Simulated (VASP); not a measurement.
# MgPd (Pm-3m) in VASP: further runs

MgPd is run at these levels: r2SCAN; tasks: single point.

All numbers are computed with VASP 6.6.1; they aren't measurements. Logs are shortened: lines on timing, memory, paths and dates and some standing lists are left out, and cuts for length are marked.

**1. The cell of the first run**

Symmetry: Pm-3m, No. 221, cubic system. The conventional cell has a = 3.158 Å, b = 3.158 Å, c = 3.158 Å, α = 90.00°, β = 90.00°, γ = 90.00°. Mg (site symmetry m-3m) has 8 Pd at 2.73 Å and 6 Mg at 3.16 Å within 3.6 Å. Within 3.6 Å of Pd (site symmetry m-3m) lie 8 Mg at 2.73 Å and 6 Pd at 3.16 Å.

**2. Single point, r2SCAN**

POSCAR

```
MgPd
1.0
    3.1576362449      0.0000000000      0.0000000000
    0.0000000000      3.1576362449      0.0000000000
    0.0000000000      0.0000000000      3.1576362449
Mg Pd
1 1
Direct
    0.0000000000      0.0000000000      0.0000000000
    0.5000000000      0.5000000000      0.5000000000
```

INCAR.step1

```
PREC = Accurate
ENCUT = 520
ISMEAR = -1
SIGMA = 0.1
LREAL = F
LASPH = T
NELM = 80
NBANDS = 13
GGA = PE
ALGO = Normal
EDIFF = 1E-4
LWAVE = T
LCHARG = F
```

INCAR.step2

```
PREC = Accurate
ENCUT = 520
EDIFF = 1E-6
ISMEAR = -1
SIGMA = 0.1
LREAL = F
LASPH = T
NELM = 80
ALGO = Normal
ISIF = 2
LWAVE = F
LCHARG = F
METAGGA = R2SCAN
LMIXTAU = T
NBANDS = 13
ISTART = 1
```

KPOINTS

```
Automatic mesh
0
Gamma
  10 10 10
```

Potentials or basis: VASP PAW PBE potentials, release 64 (Mg, Pd).

Run with:

```
> cat potpaw_PBE.64/Mg/POTCAR potpaw_PBE.64/Pd/POTCAR > POTCAR
> cp INCAR.step1 INCAR
> mpirun -np 1 vasp_std > vasp.out
> cp INCAR.step2 INCAR
> mpirun -np 1 vasp_std > vasp.out
```

OUTCAR:

```text
PREC = Accurate
   ENCUT = 520
   EDIFF = 1E-6
   ISMEAR = -1
   LREAL = F
   LASPH = T
   NELM = 80
   ISIF = 2
   METAGGA = R2SCAN
   ISTART = 1

 ion  position               nearest neighbor table
   1  0.000  0.000  0.000-   2 2.73   2 2.73   2 2.73   2 2.73   2 2.73   2 2.73   2 2.73   2 2.73

   2  0.500  0.500  0.500-   1 2.73   1 2.73   1 2.73   1 2.73   1 2.73   1 2.73   1 2.73   1 2.73

  LATTYP: Found a simple cubic cell.
 ALAT       =     3.1576362449

  Lattice vectors:

 A1 = (   3.1576362449,   0.0000000000,   0.0000000000)
 A2 = (   0.0000000000,   3.1576362449,   0.0000000000)
 A3 = (   0.0000000000,   0.0000000000,   3.1576362449)

Analysis of symmetry for initial positions (statically):
=====================================================================
 Subroutine PRICEL returns:
 Original cell was already a primitive cell.

 Routine SETGRP: Setting up the symmetry group for a
 simple cubic supercell.

 Subroutine GETGRP returns: Found 48 space group operations
 (whereof 48 operations were pure point group operations)
 out of a pool of 48 trial point group operations.

The static configuration has the point symmetry O_h .

Analysis of symmetry for dynamics (positions and initial velocities):
=====================================================================
 Subroutine PRICEL returns:
 Original cell was already a primitive cell.

 Routine SETGRP: Setting up the symmetry group for a
 simple cubic supercell.

 Subroutine GETGRP returns: Found 48 space group operations
 (whereof 48 operations were pure point group operations)
 out of a pool of 48 trial point group operations.

The dynamic configuration has the point symmetry O_h .

 Subroutine INISYM returns: Found 48 space group operations
 (whereof 48 operations are pure point group operations),
 and found     1 'primitive' translations

----------------------------------------------------------------------------------------

                                     Primitive cell

  volume of cell :      31.4837

  direct lattice vectors                    reciprocal lattice vectors
     3.157636245  0.000000000  0.000000000     0.316692590  0.000000000  0.000000000
     0.000000000  3.157636245  0.000000000     0.000000000  0.316692590  0.000000000
     0.000000000  0.000000000  3.157636245     0.000000000  0.000000000  0.316692590

  length of vectors
     3.157636245  3.157636245  3.157636245     0.316692590  0.316692590  0.316692590

  position of ions in fractional coordinates (direct lattice)
     0.000000000  0.000000000  0.000000000
     0.500000000  0.500000000  0.500000000

  ion indices of the primitive-cell ions
   primitive index   ion index
                 1           1
                 2           2

----------------------------------------------------------------------------------------

 KPOINTS: Automatic mesh

Automatic generation of k-mesh.
 Grid dimensions read from file:
 generate k-points for:   10   10   10

 Generating k-lattice:

  Cartesian coordinates                     Fractional coordinates (reciprocal lattice)
     0.031669259  0.000000000  0.000000000     0.100000000  0.000000000  0.000000000
     0.000000000  0.031669259  0.000000000     0.000000000  0.100000000  0.000000000
     0.000000000  0.000000000  0.031669259     0.000000000  0.000000000  0.100000000

  Length of vectors
     0.031669259  0.031669259  0.031669259

  Shift w.r.t. Gamma in fractional coordinates (k-lattice)
     0.000000000  0.000000000  0.000000000

 Subroutine IBZKPT returns following result:
 ===========================================

 Found     56 irreducible k-points:

 Following reciprocal coordinates:
            Coordinates               Weight
  0.000000  0.000000  0.000000      1.000000
  0.100000  0.000000  0.000000      6.000000
  0.200000  0.000000  0.000000      6.000000
  0.300000  0.000000  0.000000      6.000000
  0.400000  0.000000  0.000000      6.000000
  0.500000  0.000000  0.000000      3.000000
[... 16 lines left out ...]
  0.200000  0.100000  0.100000     24.000000
  0.300000  0.100000  0.100000     24.000000
 [... further k-points ...]
   k-points           NKPTS =     56   k-points in BZ     NKDIM =     56   number of bands    NBANDS=     13
   number of dos      NEDOS =    301   number of ions     NIONS =      2
   total plane-waves  NPLWV =  13824
   dimension x,y,z NGX =    24 NGY =   24 NGZ =   24
   dimension x,y,z NGXF=    48 NGYF=   48 NGZF=   48
   ions per type =               1   1
   NGX,Y,Z   is equivalent  to a cutoff of  12.64, 12.64, 12.64 a.u.
   NGXF,Y,Z  is equivalent  to a cutoff of  25.27, 25.27, 25.27 a.u.
 SYSTEM =  unknown system
   PREC   = accura    normal or accurate (medium, high low for compatibility)
   ISTART =      1    job   : 0-new  1-cont  2-samecut
   ICHARG =      0    charge: 1-file 2-atom 10-const
   ISPIN  =      1    spin polarized calculation?
   LNONCOLLINEAR =      F non collinear calculations
   LSORBIT =      F    spin-orbit coupling
   LASPH  =      T    aspherical Exc in radial PAW
   ENCUT  =  520.0 eV  38.22 Ry    6.18 a.u.   5.87  5.87  5.87*2*pi/ulx,y,z
   NELM   =     80;   NELMIN=  2; NELMDL=  0     # of ELM steps
   EDIFF  = 0.1E-05   stopping-criterion for ELM
   LREAL  =      F    real-space projection
[... 7 lines left out ...]
   TEBEG  =    0.0;   TEEND  =   0.0 temperature during run
   PSTRESS=    0.0 pullay stress
   NELECT =      12.0000    total number of electrons
   NUPDOWN=      -1.0000    fix difference up-down
   EMIN   =  10.00;   EMAX   =-10.00  energy-range for DOS
   EFERMI =   0.00;   METHOD = LEGACY
   ISMEAR =    -1;   SIGMA  =   0.10  broadening in eV -4-tet -1-fermi 0-gaus
   EFERMI_NEDOS =   21; number of points for ismear=-14 and -15
   IALGO  =     38    algorithm
   IMIX   =      4    mixing-type and parameters
     AMIX     =   0.40;   BMIX     =  1.00
     AMIX_MAG =   1.60;   BMIX_MAG =  1.00
  volume/ion in A,a.u.               =      15.74       106.23
  Fermi-wavevector in a.u.,A,eV,Ry     =   1.186970  2.243048 19.169224  1.408898
  Thomas-Fermi vector in A             =   2.323132
   LORBIT       =      0    0 simple, 1 ext, 2 COOP (PROOUT), +10 PAW based schemes
   METAGGA = R2SCAN    functional components
   LHFCALC =     F    Hartree Fock is set to
   AEXX    =    0.0000 exact exchange contribution
   IVDW    =     0    specifies the selected vdW correction
   LEPSILON=     F    determine dielectric tensor
   LRPA    =     F    only Hartree local field effects (RPA)
 non-spin polarized calculation
  energy-cutoff  :      520.00
  volume of cell :       31.48
 maximum number of plane-waves:       876
 NGX is ok and might be reduce to    24
   NGX = 11   NGY = 11   NGZ = 11

 number of electron      12.0000002 magnetization

 Free energy of the ion-electron system (eV)
  ---------------------------------------------------
  ext. energy  EPLUGINS =         0.00000000
  ---------------------------------------------------
  free energy    TOTEN  =       -28.57709895 eV

  energy without entropy =      -28.55065401  energy(sigma->0) =      -28.56387648

 E-fermi :   6.7040     XC(G=0): -12.0764

 val. band max:        6.6744792124   @ k =   0.5000   0.4000   0.1000
 cond. band min:       6.7089693682   @ k =   0.5000   0.3000   0.2000
 fundamental gap:      0.0344901558
 Fermi energy:         6.7040291102

 k-point     1 :       0.0000    0.0000    0.0000
  band No.  band energies     occupation
      1      -1.2802      2.00000
      2       2.4728      2.00000
      3       2.4728      2.00000
      4       4.5329      2.00000
      5       4.5329      2.00000
      6       4.5329      2.00000
      7      14.2747      0.00000
      8      14.2747      0.00000
      9      14.2747      0.00000
     10      16.9739      0.00000
     11      16.9739      0.00000
     12      22.3698      0.00000
     13      27.1927      0.00000

 k-point     2 :       0.1000    0.0000    0.0000
  band No.  band energies     occupation
      1      -1.1060      2.00000
      2       2.5084      2.00000
      3       2.5449      2.00000
      4       4.4467      2.00000
      5       4.4467      2.00000
      6       4.5424      2.00000
      7      12.8684      0.00000
      8      14.5121      0.00000
      9      14.5121      0.00000
     10      16.8516      0.00000
     11      18.0954      0.00000
     12      22.9773      0.00000
     13      26.3450      0.00000

 k-point     3 :       0.2000    0.0000    0.0000
  band No.  band energies     occupation
      1      -0.6019      2.00000
      2       2.6035      2.00000
      3       2.7373      2.00000
      4       4.2324      2.00000
      5       4.2324      2.00000
      6       4.5675      2.00000
      7      10.7028      0.00000
      8      15.1708      0.00000
      9      15.1708      0.00000
     10      16.5247      0.00000
     11      19.3663      0.00000
     12      24.7102      0.00000
     13      24.7837      0.00000

 k-point     4 :       0.3000    0.0000    0.0000
  band No.  band energies     occupation
      1       0.1645      2.00000
      2       2.7255      2.00000
      3       2.9772      2.00000
      4       3.9870      2.00000
      5       3.9870      2.00000
      6       4.5988      2.00000
      7       8.6769      0.00000
      8      16.1100      0.00000
      9      16.1202      0.00000
     10      16.1202      0.00000
     11      20.2615      0.00000
     12      23.0099      0.00000
     13      23.0099      0.00000

 k-point     5 :       0.4000    0.0000    0.0000
  band No.  band energies     occupation
      1       1.0140      2.00000
      2       2.8280      2.00000
      3       3.1510      2.00000
      4       3.8016      2.00000
      5       3.8016      2.00000
      6       4.6243      2.00000
      7       7.0947      0.03941
      8      15.7684      0.00000
      9      17.1555      0.00000
     10      17.1555      0.00000
     11      21.0743      0.00000
     12      21.5335      0.00000
     13      21.5335      0.00000
[... 257 lines left out ...]
 k-point    22 :       0.1000    0.1000    0.1000
  band No.  band energies     occupation
      1      -0.7618      2.00000
      2       2.6368      2.00000
      3       2.6368      2.00000
      4       4.3530      2.00000
      5       4.3722      2.00000
      6       4.3722      2.00000
      7      13.0337      0.00000
      8      13.0337      0.00000
      9      13.8141      0.00000
     10      18.6314      0.00000
     11      18.6314      0.00000
     12      23.9525      0.00000
     13      24.8046      0.00000

 k-point    23 :       0.2000    0.1000    0.1000
  band No.  band energies     occupation
      1      -0.2680      2.00000
      2       2.7292      2.00000
      3       2.8360      2.00000
      4       4.1389      2.00000
      5       4.1540      2.00000
      6       4.3936      2.00000
      7      11.0207      0.00000
      8      13.5626      0.00000
      9      14.2348      0.00000
     10      18.2909      0.00000
     11      20.3164      0.00000
     12      23.4337      0.00000
     13      23.4377      0.00000

 k-point    24 :       0.3000    0.1000    0.1000
  band No.  band energies     occupation
      1       0.4776      2.00000
      2       2.8520      2.00000
      3       3.0156      2.00000
      4       3.8682      2.00000
      5       4.0233      2.00000
      6       4.4268      2.00000
      7       8.9795      0.00000
      8      14.2721      0.00000
      9      15.0731      0.00000
     10      17.7562      0.00000
     11      21.3571      0.00000
     12      21.8510      0.00000
     13      22.5207      0.00000

 [... further k-points ...]

------------------------ aborting loop because EDIFF is reached ----------------------------------------

  FORCE on cell =-STRESS in cart. coord.  units (eV):
  Direction    XX          YY          ZZ          XY          YZ          ZX
  --------------------------------------------------------------------------------------
  -------------------------------------------------------------------------------------
  Total       -0.1029467     -0.1029467     -0.1029467      0.0000000      0.0000000      0.0000000
  in kB       -5.2388614     -5.2388614     -5.2388614      0.0000000      0.0000000      0.0000000
  external PRESSURE =      -5.2388614 kB  Pullay stress =       0.0000000 kB

 VOLUME and BASIS-vectors are now :
 -----------------------------------------------------------------------------
  energy-cutoff  :      520.00
  volume of cell :       31.48
      direct lattice vectors                 reciprocal lattice vectors
     3.157636245  0.000000000  0.000000000     0.316692590  0.000000000  0.000000000
     0.000000000  3.157636245  0.000000000     0.000000000  0.316692590  0.000000000
     0.000000000  0.000000000  3.157636245     0.000000000  0.000000000  0.316692590

 POSITION                                       TOTAL-FORCE (eV/Angst)
 -----------------------------------------------------------------------------------
      0.00000      0.00000      0.00000         0.000000      0.000000      0.000000
      1.57882      1.57882      1.57882         0.000000      0.000000      0.000000
 -----------------------------------------------------------------------------------
    total drift:                                0.000000     -0.000000     -0.000000

  FREE ENERGIE OF THE ION-ELECTRON SYSTEM (eV)
  ---------------------------------------------------
  free  energy   TOTEN  =       -28.5770989513 eV

  energy  without entropy=      -28.5506540099  energy(sigma->0) =      -28.56387648
```

Run time: 99 s. Hardware: 1 thread of Intel Xeon 8259CL, shared host; peak memory 0.16 GiB.

What came out:

| Property | Result |
| --- | --- |
| Free energy | -28.5771 eV |
| Pressure | -0.5 GPa |
| Band gap on the k mesh | zero (bands 6 and 7 overlap by 3.89 eV) |

Levels at points of the mesh, in eV from the Fermi level:
```csv
k point,band 4,band 5,band 6,band 7,band 8,band 9
"(0.00, 0.00, 0.00)",-2.17,-2.17,-2.17,7.57,7.57,7.57
"(0.50, 0.00, 0.00)",-2.97,-2.97,-2.07,-0.27,8.93,11.03
"(0.50, 0.50, 0.00)",-2.85,-1.39,-0.28,-0.28,2.86,5.66
"(0.50, 0.50, 0.50)",-1.35,-1.35,3.61,3.61,3.61,7.26
```

Caveat: the PAW data sets were made with another functional, which shifts forces and pressure a little.

**3. Single point, r2SCAN**

POSCAR

```
MgPd
1.0
    3.1576362400      0.0000000000      0.0000000000
    0.0000000000      3.1576362400      0.0000000000
    0.0000000000      0.0000000000      3.1576362400
Mg Pd
1 1
Direct
    0.0000000000      0.0000000000      0.0000000000
    0.5000000000      0.5000000000      0.5000000000
```

INCAR.step1

```
SYSTEM = MgPd
PREC = Accurate ; ENCUT = 520
ISMEAR = -1 ; SIGMA = 0.1
LREAL = .FALSE. ; LASPH = .TRUE.
NELM = 60 ; NBANDS = 13
GGA = PE ; ALGO = Normal
EDIFF = 1E-4 ; LWAVE = .TRUE.
LCHARG = .FALSE.
```

INCAR.step2

```
SYSTEM = MgPd
PREC = Accurate ; ENCUT = 520
EDIFF = 1E-7 ; ISMEAR = -1
SIGMA = 0.1 ; LREAL = .FALSE.
LASPH = .TRUE. ; NELM = 60
ALGO = Normal ; ISIF = 2
LWAVE = .FALSE. ; LCHARG = .FALSE.
METAGGA = R2SCAN ; LMIXTAU = .TRUE.
NBANDS = 13 ; ISTART = 1
```

KPOINTS

```
Automatic mesh
0
G
  11 11 11
  0 0 0
```

Potentials or basis: VASP PAW PBE potentials, release 64 (Mg, Pd).

Run with:

```
> cat potpaw_PBE.64/Mg/POTCAR potpaw_PBE.64/Pd/POTCAR > POTCAR
> cp INCAR.step1 INCAR
> mpirun -np 1 vasp_std > vasp.out
> cp INCAR.step2 INCAR
> mpirun -np 1 vasp_std > vasp.out
```

Run time: 1.7 min. Hardware: 1 thread of Intel Xeon 8259CL, shared host; peak memory 0.16 GiB.

Results (log left out):

```
Free energy            : -28.5689 eV
Pressure               : -0.4 GPa
Band gap on the k mesh : zero (bands 6 and 7 overlap by 2.93 eV)
```

Levels at points of the mesh, in eV from the Fermi level:
```tsv
k point	band 4	band 5	band 6	band 7	band 8	band 9
(0.00, 0.00, 0.00)	-2.26	-2.26	-2.26	7.48	7.48	7.48
```

Caveat: the PAW data sets were made with another functional, which shifts forces and pressure a little.

(Part 1 of 2 ends here.)
